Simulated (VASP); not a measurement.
# Gap, carriers and strain in CaS

Wanted: where the band edges of CaS lie, how heavy the carriers are and how strain moves the gap. The start is a cell from a database of measured crystal structures.

Main program and level: VASP 6.6.1; PBE; plane waves and PAW (Ca_sv, S), in the first sound run; inputs show where later runs differ.

The database entry behind the starting cell differs from later determinations by our own check (0.1 to 0.3 % short, probably kX units), so it need not match the best structure at ambient conditions.

## Step 1: The structure

It takes space group Fm-3m (No. 225, cubic). Conventional cell: a = 5.686 Å, b = 5.686 Å, c = 5.686 Å, α = 90.00°, β = 90.00°, γ = 90.00°. Nearest to Ca lie 6 S at 2.84 Å. Nearest to S lie 6 Ca at 2.84 Å. Farther neighbours and most contacts between anions are not listed.

## Step 2: Relaxation of the atoms

The cell is kept as given; the atoms are relaxed first, so that no residual force shifts the band edges.

The input, INCAR:

```
SYSTEM = CaS
PREC = Accurate
ENCUT = 400
EDIFF = 1E-06
NELM = 100
ISMEAR = 0
SIGMA = 0.02
LREAL = .FALSE.
ALGO = Normal
GGA = PE
NBANDS = 14
LORBIT = 11
LWAVE = .FALSE.
LCHARG = .FALSE.
KPAR = 4
IBRION = 2
NSW = 40
ISIF = 2
EDIFFG = -0.005
```

The input, POSCAR:

```
CaS
1.0
    0.0000000000      2.8430000000      2.8430000000
    2.8430000000      0.0000000000      2.8430000000
    2.8430000000      2.8430000000      0.0000000000
Ca S
1 1
Direct
    0.0000000000      0.0000000000      0.0000000000
    0.5000000000      0.5000000000      0.5000000000
```

The input, KPOINTS:

```
Automatic mesh
0
Gamma
8 8 8
0 0 0
```

The projector-augmented-wave data sets are Ca_sv and S (PBE family, release 64).

Command:

```
mpirun -np 4 vasp_std
```

Log:

```text
[banner, memory and clock lines left out]
running    4 mpi-ranks, on    1 nodes
 distrk:  each k-point on    1 cores,    4 groups
 distr:  one band on    1 cores,    1 groups

 POSCAR found type information on POSCAR CaS
 POSCAR found :  2 types and       2 ions
 LDA part: xc-table for (Slater+PW92), standard interpolation
 POSCAR, INCAR and KPOINTS ok, starting setup
 FFT: planning ... GRIDC
 FFT: planning ... GRID_SOFT
 FFT: planning ... GRID
 WAVECAR not read
 entering main loop
       N       E                     dE             d eps       ncg     rms          rms(c)
DAV:   1     0.995708469733E+02    0.99571E+02   -0.67938E+03   812   0.888E+02
DAV:   2    -0.588655815284E+01   -0.10546E+03   -0.99497E+02  1024   0.238E+02
DAV:   3    -0.104168988089E+02   -0.45303E+01   -0.44955E+01  1076   0.488E+01
DAV:   4    -0.106161711654E+02   -0.19927E+00   -0.19915E+00  1196   0.910E+00
DAV:   5    -0.106180109680E+02   -0.18398E-02   -0.18397E-02  1050   0.952E-01    0.506E+00
DAV:   6    -0.103632138663E+02    0.25480E+00   -0.47678E-01   968   0.345E+00    0.341E+00
DAV:   7    -0.103557513462E+02    0.74625E-02   -0.11609E-01  1100   0.210E+00    0.179E+00
DAV:   8    -0.103622225084E+02   -0.64712E-02   -0.18872E-02   860   0.118E+00    0.227E-01
DAV:   9    -0.103619742035E+02    0.24830E-03   -0.11294E-03  1004   0.313E-01    0.841E-02
DAV:  10    -0.103622204129E+02   -0.24621E-03   -0.34075E-04  1092   0.135E-01    0.270E-02
DAV:  11    -0.103622602179E+02   -0.39805E-04   -0.81266E-05   866   0.797E-02    0.196E-02
DAV:  12    -0.103622595584E+02    0.65952E-06   -0.43620E-06  1088   0.144E-02
   1 F= -.10362260E+02 E0= -.10362260E+02  d E =-.103623E+02
 curvature:   0.00 expect dE= 0.000E+00 dE for cont linesearch  0.000E+00
 trial: gam= 0.00000 g(F)=  0.198E-60 g(S)=  0.000E+00 ort = 0.000E+00 (trialstep = 0.100E+01)
 search vector abs. value=  0.100E-09
 reached required accuracy - stopping structural energy minimisation
```

It took 2.6 s on 4 MPI ranks of AMD EPYC 9R45, shared host; peak memory 0.51 GiB.

Lines that name or quote the potential files are left out of all logs, and their timing lines are given in words.

From OUTCAR (step 2):

```text
ion  position               nearest neighbor table
   1  0.000  0.000  0.000-   2 2.84   2 2.84   2 2.84   2 2.84   2 2.84   2 2.84
   2  0.500  0.500  0.500-   1 2.84   1 2.84   1 2.84   1 2.84   1 2.84   1 2.84

  LATTYP: Found a face centered cubic cell.
 ALAT       =     5.6860000000

 Subroutine GETGRP returns: Found 48 space group operations
 (whereof 48 operations were pure point group operations)

The static configuration has the point symmetry O_h .

 Found     29 irreducible k-points:

   k-points           NKPTS =     29   k-points in BZ     NKDIM =     29   number of bands    NBANDS=     14

   dimension x,y,z NGX =    28 NGY =   28 NGZ =   28
   dimension x,y,z NGXF=    56 NGYF=   56 NGZF=   56

   ENCUT  =  400.0 eV  29.40 Ry    5.42 a.u.   6.56  6.56  6.56*2*pi/ulx,y,z

   NELECT =      16.0000    total number of electrons

 k-points in reciprocal lattice and weights: Automatic mesh
   0.00000000  0.00000000  0.00000000       0.002
   0.12500000  0.00000000  0.00000000       0.016
   0.25000000  0.00000000  0.00000000       0.016
   0.37500000  0.00000000  0.00000000       0.016
   0.50000000  0.00000000  0.00000000       0.008
   0.12500000  0.12500000  0.00000000       0.012
   0.25000000  0.12500000  0.00000000       0.047
   0.37500000  0.12500000  0.00000000       0.047
   0.50000000  0.12500000  0.00000000       0.047
[...]
-0.37500000  0.50000000  0.12500000       0.023
  -0.25000000  0.50000000  0.25000000       0.012

 average (electrostatic) potential at core
       1 -45.2729       2 -86.7589

 E-fermi :   2.9955

 k-point     1 :       0.0000    0.0000    0.0000
  band No.  band energies     occupation
    ...
      4     -17.3991      2.00000
      5      -8.5799      2.00000
      6       2.7622      2.00000
      7       2.7622      2.00000
      8       2.7622      2.00000
      9       6.9259      0.00000
     10       6.9259      0.00000
     11       6.9259      0.00000
     12       6.9382      0.00000
     13       7.5255      0.00000
    ...

 k-point     2 :       0.1250    0.0000    0.0000
  band No.  band energies     occupation
    ...
      4     -17.4010      2.00000
      5      -8.4709      2.00000
      6       2.0994      2.00000
      7       2.5349      2.00000
      8       2.5349      2.00000
      9       6.9239      0.00000
     10       7.1560      0.00000
     11       7.1560      0.00000
     12       7.7083      0.00000
     13       7.9367      0.00000
    ...

 k-point     3 :       0.2500    0.0000    0.0000
  band No.  band energies     occupation
    ...
      4     -17.4058      2.00000
      5      -8.1941      2.00000
      6       0.9302      2.00000
      7       2.0879      2.00000
      8       2.0879      2.00000
      9       7.0517      0.00000
     10       7.7393      0.00000
     11       7.7393      0.00000
     12       8.9594      0.00000
     13       8.9594      0.00000
    ...

  Total        0.2789105      0.2789105      0.2789105     -0.0000000     -0.0000000     -0.0000000
  in kB        9.7233250      9.7233250      9.7233250     -0.0000000     -0.0000000     -0.0000000
  external PRESSURE =       9.7233250 kB  Pullay stress =       0.0000000 kB

  energy-cutoff  :      400.00
  volume of cell :       45.96
      direct lattice vectors                 reciprocal lattice vectors
     0.000000000  2.843000000  2.843000000    -0.175870559  0.175870559  0.175870559
     2.843000000  0.000000000  2.843000000     0.175870559 -0.175870559  0.175870559
     2.843000000  2.843000000  0.000000000     0.175870559  0.175870559 -0.175870559

 POSITION                                       TOTAL-FORCE (eV/Angst)
 -----------------------------------------------------------------------------------
      0.00000      0.00000      0.00000        -0.000000     -0.000000      0.000000
      2.84300      2.84300      2.84300         0.000000      0.000000     -0.000000
 -----------------------------------------------------------------------------------
    total drift:                                0.000000      0.000000      0.000000

  FREE ENERGIE OF THE ION-ELECTRON SYSTEM (eV)
  ---------------------------------------------------
  free  energy   TOTEN  =       -10.3622595584 eV

  energy  without entropy=      -10.3622595584  energy(sigma->0) =      -10.36225956

 reached required accuracy - stopping structural energy minimisation

 total charge
# of ion       s       p       d       tot
------------------------------------------
    1        2.032   5.858   0.244   8.133
    2        1.314   2.476   0.000   3.790
--------------------------------------------------
tot          3.346   8.334   0.244  11.924

[... 3 further parts left out ...]
```

The gap is read on the k-mesh alone, so it is an upper bound where the band edges lie off the mesh. The run keeps the 48 symmetry operations of its start, so it cannot find a distortion of lower symmetry.

The forces vanish from the start, and no atom moves.

Numbers from this step:

| Item | Value |
| --- | --- |
| SCF cycles | 12 |
| electrons | 16 |
| bands | 14 |
| irreducible k-points | 29 |
| symmetry operations | 48 |
| free energy (TOTEN) | -10.36 eV |
| Fermi energy | 2.995 eV |
| pressure | 0.9723 GPa |
| metallic | no |
| valence top at k | 0, 0, 0 |
| conduction bottom at k | 0.5, 0.5, 0 |
| least direct gap at k | 0.5, 0.5, 0 |
| gap on the k-mesh | 2.346 eV |
| least direct gap on the k-mesh | 3.155 eV |

## Step 3: Bands on a dense mesh

A dense even mesh and a path are solved together, since either alone can miss a band edge.

Changes to INCAR since step 2:

```diff
@@ -10,3 +10,3 @@
 GGA = PE
-NBANDS = 14
+NBANDS = 20
 LORBIT = 11
@@ -15,5 +15,2 @@
 KPAR = 4
-IBRION = 2
-NSW = 40
 ISIF = 2
-EDIFFG = -0.005
```

POSCAR is that of step 2.

The input, KPOINTS:

```
Automatic mesh
0
Gamma
12 12 12
0 0 0
```

The input, KPOINTS_OPT:

```
Line mode
24
Line-mode
Reciprocal
  0.00000000   0.00000000   0.00000000 GAMMA
  0.50000000   0.00000000   0.50000000 X

  0.50000000   0.00000000   0.50000000 X
  0.50000000   0.25000000   0.75000000 W

  0.50000000   0.25000000   0.75000000 W
  0.37500000   0.37500000   0.75000000 K

  0.37500000   0.37500000   0.75000000 K
  0.00000000   0.00000000   0.00000000 GAMMA

  0.00000000   0.00000000   0.00000000 GAMMA
  0.50000000   0.50000000   0.50000000 L

  0.50000000   0.50000000   0.50000000 L
  0.62500000   0.25000000   0.62500000 U

  0.62500000   0.25000000   0.62500000 U
  0.50000000   0.25000000   0.75000000 W

  0.50000000   0.25000000   0.75000000 W
  0.50000000   0.50000000   0.50000000 L

  0.50000000   0.50000000   0.50000000 L
  0.37500000   0.37500000   0.75000000 K

  0.62500000   0.25000000   0.62500000 U
  0.50000000   0.00000000   0.50000000 X
```

Command:

```
mpirun -np 4 vasp_std
```

Log:

```text
[... set-up lines as in an earlier step ...]
 entering main loop
       N       E                     dE             d eps       ncg     rms          rms(c)
DAV:   1     0.100486279493E+03    0.10049E+03   -0.62400E+03  2888   0.617E+02
DAV:   2    -0.637193234480E+01   -0.10686E+03   -0.10097E+03  3308   0.189E+02
DAV:   3    -0.104607891661E+02   -0.40889E+01   -0.40457E+01  3660   0.355E+01
DAV:   4    -0.106173083305E+02   -0.15652E+00   -0.15627E+00  4096   0.594E+00
DAV:   5    -0.106180813687E+02   -0.77304E-03   -0.77302E-03  3556   0.462E-01    0.505E+00
DAV:   6    -0.103634571906E+02    0.25462E+00   -0.22937E-01  3420   0.241E+00    0.332E+00
DAV:   7    -0.103557718279E+02    0.76854E-02   -0.85773E-02  3804   0.155E+00    0.183E+00
DAV:   8    -0.103625935867E+02   -0.68218E-02   -0.16456E-02  3308   0.887E-01    0.461E-01
DAV:   9    -0.103620174088E+02    0.57618E-03   -0.67734E-04  3240   0.255E-01    0.721E-02
DAV:  10    -0.103622661127E+02   -0.24870E-03   -0.17951E-04  3564   0.804E-02    0.216E-02
DAV:  11    -0.103623031498E+02   -0.37037E-04   -0.45358E-05  3216   0.385E-02    0.234E-02
DAV:  12    -0.103623036781E+02   -0.52837E-06   -0.31305E-06  3268   0.108E-02
   1 F= -.10362304E+02 E0= -.10362304E+02  d E =-.811707E-29
 Start KPOINTS_OPT (optional k-point list driver)
k-point batch [1-72\240]
       N       E                     dE             ncg
DAV:   1    -0.540266073268E+04   -0.37240E+05     2880
DAV:   2    -0.130376970706E+05   -0.76350E+04     3408
DAV:   3    -0.133145130583E+05   -0.27682E+03     3664
DAV:   4    -0.133234561743E+05   -0.89431E+01     4028
DAV:   5    -0.133235060486E+05   -0.49874E-01     3576
DAV:   6    -0.133235068003E+05   -0.75169E-03     4020
DAV:   7    -0.133235068144E+05   -0.14084E-04     3120
DAV:   8    -0.133235068152E+05   -0.84582E-06     2084
[...]
k-point batch [217-240\240]
       N       E                     dE             ncg
DAV:   1     0.205662249571E+05   -0.13919E+05      960
DAV:   2     0.181195277752E+05   -0.24467E+04     1176
DAV:   3     0.180291145482E+05   -0.90413E+02     1252
DAV:   4     0.180258506969E+05   -0.32639E+01     1268
DAV:   5     0.180258395919E+05   -0.11105E-01     1240
DAV:   6     0.180258394037E+05   -0.18826E-03     1288
DAV:   7     0.180258394030E+05   -0.69301E-06     1032
```

It took 16 s on 4 MPI ranks; peak memory 0.69 GiB.

Parts of OUTCAR (step 3):

```text
The static configuration has the point symmetry O_h .

 Found     72 irreducible k-points:

   k-points           NKPTS =     72   k-points in BZ     NKDIM =     72   number of bands    NBANDS=     20

   NELECT =      16.0000    total number of electrons

 E-fermi :   2.9124

 k-point     1 :       0.0000    0.0000    0.0000
  band No.  band energies     occupation
    ...
      4     -17.3992      2.00000
      5      -8.5795      2.00000
      6       2.7626      2.00000
      7       2.7626      2.00000
      8       2.7626      2.00000
      9       6.9259      0.00000
     10       6.9259      0.00000
     11       6.9259      0.00000
     12       6.9383      0.00000
     13       7.5254      0.00000
    ...

 k-point     2 :       0.0833    0.0000    0.0000
  band No.  band energies     occupation
    ...
      4     -17.4001      2.00000
      5      -8.5300      2.00000
      6       2.4362      2.00000
      7       2.6544      2.00000
      8       2.6544      2.00000
      9       6.9220      0.00000
     10       7.0326      0.00000
     11       7.0326      0.00000
     12       7.3131      0.00000
     13       7.7123      0.00000
    ...

  Total        0.2752586      0.2752586      0.2752586      0.0000000     -0.0000000      0.0000000
  in kB        9.5960155      9.5960155      9.5960155      0.0000000     -0.0000000      0.0000000
  external PRESSURE =       9.5960155 kB  Pullay stress =       0.0000000 kB

 POSITION                                       TOTAL-FORCE (eV/Angst)
 -----------------------------------------------------------------------------------
      0.00000      0.00000      0.00000        -0.000000     -0.000000     -0.000000
      2.84300      2.84300      2.84300         0.000000      0.000000      0.000000
 -----------------------------------------------------------------------------------
    total drift:                                0.000000      0.000000      0.000000

  FREE ENERGIE OF THE ION-ELECTRON SYSTEM (eV)
  ---------------------------------------------------
  free  energy   TOTEN  =       -10.3623036781 eV

  energy  without entropy=      -10.3623036781  energy(sigma->0) =      -10.36230368

[... 7 parts as in an earlier step ...]

[... 6 further parts left out ...]
```

This step gave:

```yaml
bands: 20
irreducible_k_points: 72
fermi_energy: 2.912 eV
pressure: 0.9596 GPa
least_gap_on_mesh_and_path: 2.345 eV
least_direct_gap_on_mesh_and_path: 3.155 eV
```

The electronic bands at the labelled points (eV, zero at the valence-band top; v1 is the highest filled band, c1 the lowest empty one):

```
          point     v3     v2     v1    c1    c2    c3    c4
              Γ   0.00   0.00   0.00  4.16  4.16  4.16  4.18
0.52 of the way  -2.03  -0.56  -0.56  3.04  5.19  5.27  6.01
              X  -2.29  -0.81  -0.81  2.35  5.61  6.04  6.80
0.52 of the way  -2.15  -1.24  -1.23  3.22  5.85  6.28  6.61
              W  -1.79  -1.79  -1.56  4.83  4.83  6.01  6.45
0.52 of the way  -1.99  -1.83  -1.22  4.00  5.73  6.20  6.51
              K  -2.04  -1.88  -1.03  3.68  6.32  6.44  6.45
0.52 of the way  -2.03  -0.86  -0.83  4.58  4.90  5.21  5.73
              Γ   0.00   0.00   0.00  4.16  4.16  4.16  4.18
0.52 of the way  -1.93  -0.71  -0.71  4.31  5.04  5.04  6.30
              L  -3.11  -1.17  -1.17  5.23  6.08  6.21  6.21
0.52 of the way  -2.72  -1.49  -1.13  4.80  5.79  6.21  6.81
              U  -2.04  -1.88  -1.03  3.68  6.32  6.44  6.45
0.52 of the way  -1.97  -1.82  -1.26  4.06  5.66  6.17  6.50
              W  -1.79  -1.79  -1.56  4.83  4.83  6.01  6.45
0.48 of the way  -2.61  -1.53  -1.18  4.98  5.27  6.48  6.77
              L  -3.11  -1.17  -1.17  5.23  6.08  6.21  6.21
0.48 of the way  -2.78  -1.44  -1.14  4.88  5.78  6.20  6.81
              K  -2.04  -1.88  -1.03  3.68  6.32  6.44  6.45
      jump to U  -2.04  -1.88  -1.03  3.68  6.32  6.44  6.45
0.48 of the way  -2.22  -1.22  -0.89  2.79  5.91  6.44  6.68
              X  -2.29  -0.81  -0.81  2.35  5.61  6.04  6.80
```

Of the projections kept (Ca, S), the largest for each band there; the rest of the weight can lie on other orbitals:

| point | v3 | v2 | v1 | c1 | c2 | c3 | c4 |
| --- | --- | --- | --- | --- | --- | --- | --- |
| Γ | S 0.98 | S 0.98 | S 0.98 | Ca 1.00 | Ca 1.00 | Ca 1.00 | S 0.63 |
| X | S 0.87 | S 0.94 | S 0.94 | Ca 1.00 | Ca 1.00 | Ca 0.83 | Ca 0.94 |
| W | S 0.87 | S 0.87 | S 0.86 | Ca 0.84 | Ca 0.84 | Ca 1.00 | Ca 0.94 |
| K | S 0.87 | S 0.86 | S 0.88 | Ca 0.87 | Ca 0.90 | Ca 0.96 | Ca 1.00 |
| Γ | S 0.98 | S 0.98 | S 0.98 | Ca 1.00 | Ca 1.00 | Ca 1.00 | S 0.63 |
| L | S 0.82 | S 0.82 | S 0.82 | S 0.51 | Ca 0.87 | Ca 0.98 | Ca 0.98 |

The electronic bands as a text plot (rows in eV, shown from -3.1 to 8.3 only):

```
    8.1 |     +        +  +++            ++     +    + +++
    7.6 |      +    +   ++ + +          +  +++++      +   ++++
    7.2 |   +   +         + ++         +     ++      +     ++ +
    6.7 |  +  ++++++++++++    +        ++  ++++++++++++   +++++++
    6.2 |    +  +++ +++++++ ++        +  +++++++++++ ++++++++++++
    5.7 |     +++++++  +  +++ ++     +  +  +++  +     +   ++   ++
    5.2 | + ++++     ++    ++++ +   + ++ +++     +  +++++++
    4.8 |++++         +   +  +++++++++  +   +     ++++     +
    4.3 |++          + +      ++++++++++     ++  +          +
    3.8 | ++        +   ++                     ++            +
    3.3 |   +                                                 +
    2.9 |    ++    +                                           +
    2.4 |      ++++                                             +
    1.9 |
    1.4 |
    0.9 |
    0.5 |
    0.0 |**                     *****
   -0.5 | *****               ***   ***
   -1.0 |  *   *****    ******* *      **********    ************
   -1.4 |   *       ****   **  *     *     ***   ******* ***  *
   -1.9 |    *      *******   *       *       ******        ***
   -2.4 |     ******      ****         *     **     *       *  **
   -2.9 |                               *****        *******
         Γ       X    W  K        Γ      L     U  W     L   K|U X
```

At this level the gap is 2.35 eV.

On this path the gap is indirect, 2.35 eV, with the valence top at Γ and the conduction bottom at X. The least direct gap is 3.15 eV.

(Continued in part 2 of 8.)

[Lines on the potential files, build, host, timing and source positions are cut from VASP's logs without a mark.]

[Logs are printed without paths, hosts, clocks, repeated set-up lines and the standing remarks that a program may print on its own settings, such as how far it seeks lower states.]

[Hosts, paths, dates, database ids (printed as entryN), source tags and the programs' standing remarks are cut or masked in the printed files.]

[In band tables of VASP the shares of atoms and orbitals are scaled to a sum of 1 inside the atoms' spheres.]
